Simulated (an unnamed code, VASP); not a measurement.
# ZrSeBr in two plane-wave programs

One calculation is typed for both programs; each brings its own data sets and cutoff. How far apart do they land? The cell is invented: other elements were put on sites of a known structure type. It may not be a known or stable phase. The cell comes out of the VASP series on this material, whose earlier steps may have relaxed, scaled or displaced it; both programs get it as it stands.

Main program and level: unnamed code; plane waves, with VASP 6.6.1 beside it; band structure at BLYP and electric field gradients at BLYP.

**1. The structure**

Symmetry: P-6m2, No. 187, hexagonal system. Conventional cell: a = 5.076 Å, b = 5.076 Å, c = 3.212 Å, α = 90.00°, β = 90.00°, γ = 120.00°. Nearest to Zr lie 2 Zr at 3.21 Å and 6 Se at 3.34 Å and 6 Br at 3.34 Å. Se has 3 Br at 2.93 Å and 6 Zr at 3.34 Å nearest. Br has 3 Se at 2.93 Å and 6 Zr at 3.34 Å nearest. Farther neighbours and most contacts between anions are not listed.

Structure file:

```
Zr Se Br
1.0
     5.07601    0.00000    0.00000
    -2.53800    4.39595    0.00000
     0.00000    0.00000    3.21211
Zr Se Br
1 1 1
Direct
  0.00000 0.00000 0.50000
  0.33333 0.66667 0.00000
  0.66667 0.33333 0.00000
```

**2. VASP: band structure, BLYP**

Levels along a path test the potential and the projectors away from the mesh points.

Lines of VASP's logs that name or quote its potential files are left out.

INCAR reads:

```
SYSTEM = ZrSeBr
PREC = Accurate
ENCUT = 400
EDIFF = 1E-06
NELM = 100
ISMEAR = 0
SIGMA = 0.05
LREAL = .FALSE.
ALGO = Normal
GGA = B5
ALDAX = 1
AGGAX = 1
AGGAC = 1
ALDAC = 0
NBANDS = 25
LORBIT = 11
LWAVE = .FALSE.
LCHARG = .FALSE.
```

POSCAR reads:

```
ZrSeBr
1.0
    5.0760089739      0.0000000000      0.0000000000
   -2.5380044870      4.3959527212      0.0000000000
    0.0000000000      0.0000000000      3.2121108523
Zr Se Br
1 1 1
Direct
    0.0000000000      0.0000000000      0.5000000000
    0.3333333300      0.6666666700      0.0000000000
    0.6666666700      0.3333333300      0.0000000000
```

KPOINTS reads:

```
Automatic mesh
0
Gamma
5 5 7
0 0 0
```

KPOINTS_OPT reads:

```
Line mode
16
Line-mode
Reciprocal
  0.00000000   0.00000000   0.00000000 GAMMA
  0.50000000   0.00000000   0.00000000 M

  0.50000000   0.00000000   0.00000000 M
  0.33333333   0.33333333   0.00000000 K

  0.33333333   0.33333333   0.00000000 K
  0.00000000   0.00000000   0.00000000 GAMMA

  0.00000000   0.00000000   0.00000000 GAMMA
  0.00000000   0.00000000   0.50000000 A

  0.00000000   0.00000000   0.50000000 A
  0.50000000   0.00000000   0.50000000 L

  0.50000000   0.00000000   0.50000000 L
  0.33333333   0.33333333   0.50000000 H

  0.33333333   0.33333333   0.50000000 H
  0.00000000   0.00000000   0.50000000 A

  0.50000000   0.00000000   0.50000000 L
  0.50000000   0.00000000   0.00000000 M

  0.33333333   0.33333333   0.00000000 K
  0.33333333   0.33333333   0.50000000 H
```

The projector-augmented-wave data sets are Zr_sv, Se and Br (PBE family, release 64).

On the command line:

```console
$ mpirun -np 1 vasp_std
```

Numbers of over 12 decimals in the logs are rounded to 6 here.

Output:

```text
[banner, memory and clock lines left out]
running    1 mpi-ranks, on    1 nodes
 distrk:  each k-point on    1 cores,    1 groups
 distr:  one band on    1 cores,    1 groups

 POSCAR found type information on POSCAR ZrSeBr
 POSCAR found :  3 types and       3 ions
|                                                                             |
|               ----> ADVICE to this user running VASP <----                  |
|                                                                             |
|     You enforced a specific xc type in the INCAR file but a different       |
|     [... a line on the potential file left out ...]
|     I HOPE YOU KNOW WHAT YOU ARE DOING!                                     |
|                                                                             |

 LDA part: xc-table for (Slater(with rela. corr.)+VWN5), standard interpolation
 POSCAR, INCAR and KPOINTS ok, starting setup
 FFT: planning ... GRIDC
 FFT: planning ... GRID_SOFT
 FFT: planning ... GRID
 WAVECAR not read
 entering main loop
       N       E                     dE             d eps       ncg     rms          rms(c)
DAV:   1     0.145111193818E+03    0.14511E+03   -0.10019E+04  1000   0.727E+02
DAV:   2    -0.332892333171E+01   -0.14844E+03   -0.14153E+03  1243   0.211E+02
DAV:   3    -0.135613221593E+02   -0.10232E+02   -0.10064E+02  1662   0.454E+01
DAV:   4    -0.137869957227E+02   -0.22567E+00   -0.22466E+00  1199   0.591E+00
DAV:   5    -0.137917242081E+02   -0.47285E-02   -0.47275E-02  1452   0.653E-01    0.102E+01
DAV:   6    -0.120937205958E+02    0.16980E+01   -0.11255E+01  1090   0.929E+00    0.613E+00
DAV:   7    -0.117631579147E+02    0.33056E+00   -0.22545E+00  1079   0.472E+00    0.353E+00
DAV:   8    -0.117811624892E+02   -0.18005E-01   -0.90195E-01  1158   0.266E+00    0.183E+00
DAV:   9    -0.117149031573E+02    0.66259E-01   -0.39099E-01  1079   0.181E+00    0.474E-01
DAV:  10    -0.117089680469E+02    0.59351E-02   -0.26519E-02  1203   0.548E-01    0.145E-01
DAV:  11    -0.117096903190E+02   -0.72227E-03   -0.29752E-03  1185   0.179E-01    0.158E-01
DAV:  12    -0.117091839105E+02    0.50641E-03   -0.37278E-03  1126   0.167E-01    0.597E-02
DAV:  13    -0.117091332250E+02    0.50685E-04   -0.15155E-04  1242   0.506E-02    0.175E-02
DAV:  14    -0.117091277934E+02    0.54316E-05   -0.49425E-05  1170   0.242E-02    0.925E-03
DAV:  15    -0.117091273205E+02    0.47297E-06   -0.41477E-06  1170   0.855E-03
   1 F= -.11709127E+02 E0= -.11706870E+02  d E =-.451528E-02
 Start KPOINTS_OPT (optional k-point list driver)
k-point batch [1-20\144]
       N       E                     dE             ncg
DAV:   1    -0.875634792607E+03   -0.61813E+04     1000
DAV:   2    -0.386961677303E+04   -0.29940E+04     1279
DAV:   3    -0.407553753220E+04   -0.20592E+03     1623
DAV:   4    -0.408048115196E+04   -0.49436E+01     1239
DAV:   5    -0.408058291272E+04   -0.10176E+00     1455
DAV:   6    -0.408058553700E+04   -0.26243E-02     1320
DAV:   7    -0.408058561340E+04   -0.76403E-04     1375
DAV:   8    -0.408058561654E+04   -0.31347E-05      984
DAV:   9    -0.408058561666E+04   -0.12412E-06      918
[...]
k-point batch [141-144\144]
       N       E                     dE             ncg
DAV:   1     0.854728595090E+04   -0.34323E+04      200
DAV:   2     0.800832838368E+04   -0.53896E+03      236
DAV:   3     0.796614951531E+04   -0.42179E+02      365
DAV:   4     0.796494722714E+04   -0.12023E+01      244
DAV:   5     0.796493526403E+04   -0.11963E-01      264
DAV:   6     0.796493514312E+04   -0.12091E-03      247
DAV:   7     0.796493514053E+04   -0.25864E-05      264
DAV:   8     0.796493514048E+04   -0.55074E-07      183
```

From OUTCAR (step 2):

```text
ion  position               nearest neighbor table
   1  0.000  0.000  0.500-   2 3.34   3 3.34   2 3.34   3 3.34   2 3.34   2 3.34   3 3.34   3 3.34
                             3 3.34   3 3.34   2 3.34   2 3.34
   2  0.333  0.667  0.000-   1 3.34   1 3.34   1 3.34   1 3.34   1 3.34   1 3.34
   3  0.667  0.333  0.000-   1 3.34   1 3.34   1 3.34   1 3.34   1 3.34   1 3.34

  LATTYP: Found a hexagonal cell.
 ALAT       =     5.0760089739
 C/A-ratio  =     0.6328024377

 Subroutine GETGRP returns: Found 12 space group operations
 (whereof 12 operations were pure point group operations)

The static configuration has the point symmetry D_3h.

 Found     20 irreducible k-points:

   k-points           NKPTS =     20   k-points in BZ     NKDIM =     20   number of bands    NBANDS=     25

   dimension x,y,z NGX =    36 NGY =   36 NGZ =   24
   dimension x,y,z NGXF=    72 NGYF=   72 NGZF=   48

   ENCUT  =  400.0 eV  29.40 Ry    5.42 a.u.   8.28  8.28  5.24*2*pi/ulx,y,z

   NELECT =      25.0000    total number of electrons

 k-points in reciprocal lattice and weights: Automatic mesh
   0.00000000  0.00000000  0.00000000       0.006
   0.20000000  0.00000000  0.00000000       0.034
   0.40000000  0.00000000  0.00000000       0.034
   0.20000000  0.20000000  0.00000000       0.034
   0.40000000  0.20000000  0.00000000       0.034
   0.00000000  0.00000000  0.14285714       0.011
   0.20000000  0.00000000  0.14285714       0.069
   0.40000000  0.00000000  0.14285714       0.069
   0.20000000  0.20000000  0.14285714       0.069
[...]
0.20000000  0.20000000  0.42857143       0.069
   0.40000000  0.20000000  0.42857143       0.069

 average (electrostatic) potential at core
       1 -78.9976       2 -51.9797       3 -59.6355

 E-fermi :   6.9896

 k-point     1 :       0.0000    0.0000    0.0000
  band No.  band energies     occupation
    ...
      8       0.9432      2.00000
      9       4.3643      2.00000
     10       4.3643      2.00000
     11       4.6109      2.00000
     12       4.8259      2.00000
     13       7.7084      0.00000
     14       7.8956      0.00000
     15       8.3779      0.00000
     16       8.3779      0.00000
     17       8.5006      0.00000
    ...

 k-point     2 :       0.2000    0.0000    0.0000
  band No.  band energies     occupation
    ...
      8       1.2599      2.00000
      9       3.5236      2.00000
     10       4.5545      2.00000
     11       4.8323      2.00000
     12       5.2109      2.00000
     13       7.4781      0.00000
     14       8.1022      0.00000
     15       8.4798      0.00000
     16       8.5025      0.00000
     17       8.7561      0.00000
    ...

 k-point     3 :       0.4000    0.0000    0.0000
  band No.  band energies     occupation
    ...
      8       1.1674      2.00000
      9       4.2374      2.00000
     10       4.8566      2.00000
     11       4.8609      2.00000
     12       5.3512      2.00000
     13       7.1207      0.00021
     14       7.3970      0.00000
     15       8.4466      0.00000
     16       8.8331      0.00000
     17       9.2015      0.00000
    ...

  Total        0.0025032      0.0025032     -0.0024778     -0.0000000     -0.0000000     -0.0000000
  in kB        0.0559545      0.0559545     -0.0553863     -0.0000000     -0.0000000     -0.0000000
  external PRESSURE =       0.0188409 kB  Pullay stress =       0.0000000 kB

  energy-cutoff  :      400.00
  volume of cell :       71.67
      direct lattice vectors                 reciprocal lattice vectors
     5.076008974  0.000000000  0.000000000     0.197005168  0.113740987  0.000000000
    -2.538004487  4.395952721  0.000000000     0.000000000  0.227481973  0.000000000
     0.000000000  0.000000000  3.212110852     0.000000000  0.000000000  0.311321759

 POSITION                                       TOTAL-FORCE (eV/Angst)
 -----------------------------------------------------------------------------------
      0.00000      0.00000      1.60606         0.000000     -0.000000      0.000000
     -0.00000      2.93064      0.00000         0.000000     -0.000000      0.000000
      2.53800      1.46532      0.00000        -0.000000      0.000000      0.000000
 -----------------------------------------------------------------------------------
    total drift:                               -0.000007      0.000004     -0.000000

  FREE ENERGIE OF THE ION-ELECTRON SYSTEM (eV)
  ---------------------------------------------------
  free  energy   TOTEN  =       -11.7091273205 eV

  energy  without entropy=      -11.7046120450  energy(sigma->0) =      -11.70686968

 total charge
# of ion       s       p       d       tot
------------------------------------------
    1        2.113   5.908   1.548   9.568
    2        1.517   2.223   0.036   3.776
    3        1.669   3.199   0.043   4.910
--------------------------------------------------
tot          5.299  11.329   1.626  18.254

[... 3 further parts left out ...]
```

This run has no spin polarisation. Its electron count is odd, so without a moment it is a metal by construction.

**3. The unnamed code: band structure, BLYP**

The unnamed code runs on its default PAW (the set named soft_2) files.

The same cell, functional (in two slightly different forms), mesh and smearing now go to the unnamed code, which takes its cutoff from its data sets.

input.yaml reads:

```yaml
crystal:
  lattice:
    - [5.0760089739, 0.0, 0.0]
    - [-2.538004487, 4.3959527212, 0.0]
    - [0.0, 0.0, 3.2121108523]
  atoms:
    - { symbol: Zr, position: [0.0, 0.0, 0.5] }
    - { symbol: Se, position: [0.33333333, 0.66666667, 0.0] }
    - { symbol: Br, position: [0.66666667, 0.33333333, 0.0] }
hamiltonian:
  xc: blyp
  pseudopotentials: { kind: paw }
kpoints:
  mp_grid: { grid: [5, 5, 7] }
  band_path:
    path:
      - [0.0, 0.0, 0.0]
      - [0.13333, 0.0, 0.0]
      - [0.3, 0.0, 0.0]
      - [0.46667, 0.0, 0.0]
      - [0.46667, 0.06667, 0.0]
      - [0.41111, 0.17778, 0.0]
      - [0.35556, 0.28889, 0.0]
      - [0.28889, 0.28889, 0.0]
      - [0.17778, 0.17778, 0.0]
      - [0.06667, 0.06667, 0.0]
      - [0.0, 0.0, 0.03333]
      - [0.0, 0.0, 0.2]
      - [0.0, 0.0, 0.36667]
      - [0.0, 0.0, 0.5]
      - [0.16667, 0.0, 0.5]
      - [0.3, 0.0, 0.5]
      - [0.46667, 0.0, 0.5]
      - [0.46667, 0.06667, 0.5]
      - [0.41111, 0.17778, 0.5]
      - [0.35556, 0.28889, 0.5]
      - [0.28889, 0.28889, 0.5]
      - [0.17778, 0.17778, 0.5]
      - [0.06667, 0.06667, 0.5]
      - [0.5, 0.0, 0.46667]
      - [0.5, 0.0, 0.3]
      - [0.5, 0.0, 0.13333]
      - [0.33333, 0.33333, 0.0]
      - [0.33333, 0.33333, 0.16667]
      - [0.33333, 0.33333, 0.33333]
      - [0.33333, 0.33333, 0.5]
    npoints: 1
scf:
  occupations: { method: gaussian, width: 0.05 }
  n_extra_bands: 7
output:
  forces: true
  stress: true
  eigenvalues: true
```

On the command line:

```console
$ dft run input.yaml --threads 2 --pin off --max-ram 4608MiB --backend cpu --events-out ev --progress --plain --runs-dir out
```

Output:

```text
scf.n_extra_bands = 7 over 18 filled bands (N_el = 35.0): the run solves 25 bands
Engine: dft, x86_64-unknown-linux-gnu
Pseudopotentials: kind: paw
Pseudopotential: Zr, paw, valence charge 12, recommended cutoff 420 eV (normal), Zr.paw
Pseudopotential: Se, paw, valence charge 16, recommended cutoff 420 eV (normal), Se.paw
Pseudopotential: Br, paw, valence charge 7, recommended cutoff 420 eV (normal), Br.paw
Functional definition: BLYP
  parameter beta = 0.0042
  parameter a = 0.04918
  parameter b = 0.132
  parameter c = 0.2533
  parameter d = 0.349
  exchange = b88_x(beta = beta)
  correlation = lyp_c(a = a, b = b, c = c, d = d)
Crystal: 3 atoms, lattice volume = 71.675 Å³
Basis set: ecut = 420 eV, 1433 PW (Γ), exchange–correlation on 72×72×48 points (8 copies of the dense FFT grid, shifted against one another)
Bands: 25, of which v1, the nominal top of the filled ones, is band 18 counted from 1 (17 counted from 0)
Symmetry: 12 space group operations
Space group: P-6m2 (ITA 187), of the structure as read, at distance tolerance 4.2e-5 Å
k-points: 20 of 175 (time reversal used)
Non-local potential: Zr, projectors of the file, l = 0: 3, l = 1: 2, l = 2: 2, l = 3: 2
Non-local potential: Se, projectors of the file, l = 0: 2, l = 1: 2, l = 2: 3, l = 3: 1
Non-local potential: Br, projectors of the file, l = 0: 2, l = 1: 2, l = 2: 2
PAW form: soft (Blöchl's): semilocal exchange-correlation on the pseudo side does not see the compensation charge
PAW frozen core: Zr, regenerated for the run's functional, and the local potential with it (the file was generated under x = pbe(κ = 0.804, μ = 0.219515), c = pbe(β = 0.066725))
PAW frozen core: Se, regenerated for the run's functional, and the local potential with it (the file was generated under x = pbe(κ = 0.804, μ = 0.219515), c = pbe(β = 0.066725))
PAW frozen core: Br, regenerated for the run's functional, and the local potential with it (the file was generated under x = pbe(κ = 0.804, μ = 0.219515), c = pbe(β = 0.066725))
PAW one-centre angular grid: Zr, 590 points (default); XC on 64 Gauss nodes
PAW one-centre angular grid: Se, 590 points (default); XC on 64 Gauss nodes
PAW one-centre angular grid: Br, 110 points (default); XC on 64 Gauss nodes
Initial density: superposition of atomic densities (neutral atoms: chi_scale 0, normalization atom), corrected by the library's trained network
Initial wavefunctions: pseudopotential atomic-orbital guess
Functional: x = b88, c = lyp
SCF iter   1: F=—  HF=-12471.445852 eV  |F-HF|=—  |Δ(HF+E_count)|=         —  Δρ=1.02e-2  dr2=1.13e-1  ethr=1.77e-3  ⟨swp⟩=6.3  Hψ=2372  notcnv=0
preconditioner: auto → none  [insulator: Δε(μ)=0.111 eV  Ē_g=8.739 eV  σ=0.050 eV  W_gap=0.83  n_scr=8 (ndim 8)  ℏωp=18.1 eV  f_vac=0.000  D(μ)=2.21/eV (n_scr^D=8)  ε∞_Penn≈5.3]
SCF iter   2: F=—  HF=-12471.420676 eV  |F-HF|=—  |Δ(HF+E_count)|=   2.52e-2  Δρ=3.54e-3  dr2=1.28e-2  ethr=3.22e-4  ⟨swp⟩=2.6  Hψ=919  notcnv=0  defer=44
SCF iter   3: F=—  HF=-12471.419615 eV  |F-HF|=—  |Δ(HF+E_count)|=   1.06e-3  Δρ=8.05e-4  dr2=4.80e-4  ethr=3.66e-5  ⟨swp⟩=2.5  Hψ=614  notcnv=0  defer=44
SCF iter   4: F=—  HF=-12471.419709 eV  |F-HF|=—  |Δ(HF+E_count)|=   9.41e-5  Δρ=1.86e-4  dr2=1.34e-5  ethr=1.37e-6  ⟨swp⟩=2.4  Hψ=697  notcnv=0  defer=44
SCF iter   5: F=—  HF=-12471.419780 eV  |F-HF|=—  |Δ(HF+E_count)|=   7.06e-5  Δρ=4.65e-5  dr2=9.94e-7  ethr=3.83e-8  ⟨swp⟩=2.0  Hψ=798  notcnv=0  defer=44
SCF iter   6: F=—  HF=-12471.419781 eV  |F-HF|=—  |Δ(HF+E_count)|=   1.54e-6  Δρ=1.20e-5  dr2=1.34e-7  ethr=2.86e-10  ⟨swp⟩=9.9  Hψ=2562  notcnv=0
SCF iter   7: F=-12471.419781 eV  HF=-12471.419781 eV  |F-HF|=2.90e-9  |Δ(HF+E_count)|=   5.64e-8  Δρ=2.44e-6  dr2=6.69e-9  ethr=2.86e-10  ⟨swp⟩=4.0  Hψ=1423  notcnv=0
SCF 1 converged in 7 iterations: F = -12471.419781 eV  dr2 = 6.69e-9
  greatest PAW one-centre occupation: 1.000 electrons in one spin orbital (limit 2), on the Se atom at site 1 (counted from 0), in its partial waves of l = 2
NSCF: frozen V_eff on 30 k-points
SCF converged after 7 iterations
Free energy (F): -12471.419781 eV
Harris-Foulkes:  -12471.419781 eV  (|F-HF|=2.90e-9)
Internal energy: -12471.415105 eV  (E = F + TS)
E sigma→0 (E₀):  -12471.417443 eV
Entropy (-TS):   -0.004676 eV (-1.559 meV/atom)
Fermi energy:    11.084355 eV
--- Per-component energies (eV) ---
  E_band       = -470.937524
  E_kinetic    = 582.581051
  E_local      = -3340.543756  (includes V_loc(G=0)·N_el)
  E_nonlocal   = -444.943702
  E_hartree    = 1494.056408
  E_xc         = -523.741717
  E_vxc        = -382.351269  (∫ρ·V_xc dr)
  E_paw        = -7153.405105  (= ΣΔE_a)
  E_vpaw       = 126.206962  (= ΣTr[D̂ρ^β])
  E_aug_tail   = -0.000598  (compensation charges beyond the density's cutoff)
  E_ewald      = -3085.835778
  E_core_change = 0.418091  (= ΣΔE_core)
  E_smearing   = -0.004676  (= −TS)
  E_closure    = -0.000000  (closes the sum)
  Σ components = -12471.419781   (vs F -12471.419781, Δ=0.00e0)
--- Forces (eV/Å), atoms counted from 1 ---
  atom   1  Zr     0.00000000    -0.00000000     0.00000000
  atom   2  Se     0.00000000    -0.00000000     0.00000000
  atom   3  Br     0.00000000     0.00000000     0.00000000
  max |Σ_I F_I| component: 1.20e-16 eV/Å
--- Stress (GPa, compression-positive) ---
        0.035646      -0.000000       0.000000
       -0.000000       0.035646       0.000000
        0.000000       0.000000      -0.063966
  P = ⅓ Tr σ = 0.0024 GPa (0.024 kbar)
--- Band table (eV; the first three rows and the last of 20) ---
  k-point 0: bands = [... 14 lower, 8.4592, 8.6987, 8.9219, 11.7957, 11.9550, 12.4726, 12.4726, 12.5853, ... 3 higher]
  k-point 1: bands = [... 14 lower, 8.3890, 8.3890, 9.3532, 10.5559, 12.1847, 12.1847, 12.5829, 12.5829, ... 3 higher]
  k-point 2: bands = [... 14 lower, 8.1982, 8.1982, 8.7323, 11.1342, 11.5331, 11.5331, 12.6649, 12.6649, ... 3 higher]
  k-point 19: bands = [... 14 lower, 6.8290, 8.4493, 11.0476, 11.2643, 11.4801, 11.6133, 12.0558, 12.2291, ... 3 higher]
```

The job ended after 1.8 s (2 threads of Intel Xeon 6975P-C (Granite Rapids), shared host; peak memory 0.44 GiB; 3.4 s of CPU time).

**4. Differences**

Known differences besides the PAW data sets themselves: the data sets hold 35 valence electrons in the unnamed code (default PAW (the set named soft_2) files) and 25 in VASP; the cutoff is 420 eV in the unnamed code and 400 eV in VASP; the unnamed code makes its cores anew for this functional, VASP keeps those of its PBE data sets; VASP leaves aspherical gradient terms in its spheres out (LASPH is not set), the unnamed code keeps them; VASP's log shows a relativistic correction to its local exchange, the unnamed code's none. Total energies have different zeros and are not compared.

The two programs side by side:

| quantity | unnamed code | VASP | difference |
| --- | --- | --- | --- |
| pressure (GPa) | 0.00 | 0.00 | 0.00 |

Levels from 3 eV below to 2 eV above the Fermi level differ by 7 meV r.m.s. and 35 meV at most; each VASP level is matched to the nearest of the unnamed code, which flatters the figure a little. The unnamed code's pressure holds a Pulay correction of 0.02 GPa; VASP's holds none.

(Continued in part 2 of 2.)

[Lines on the potential files, build, host, timing and source positions are cut from VASP's logs without a mark.]

[Logs are printed without paths, hosts, clocks, repeated set-up lines and the standing remarks that a program may print on its own settings, such as how far it seeks lower states.]

[Hosts, paths, dates, database ids (printed as entryN), source tags and the programs' standing remarks are cut or masked in the printed files.]
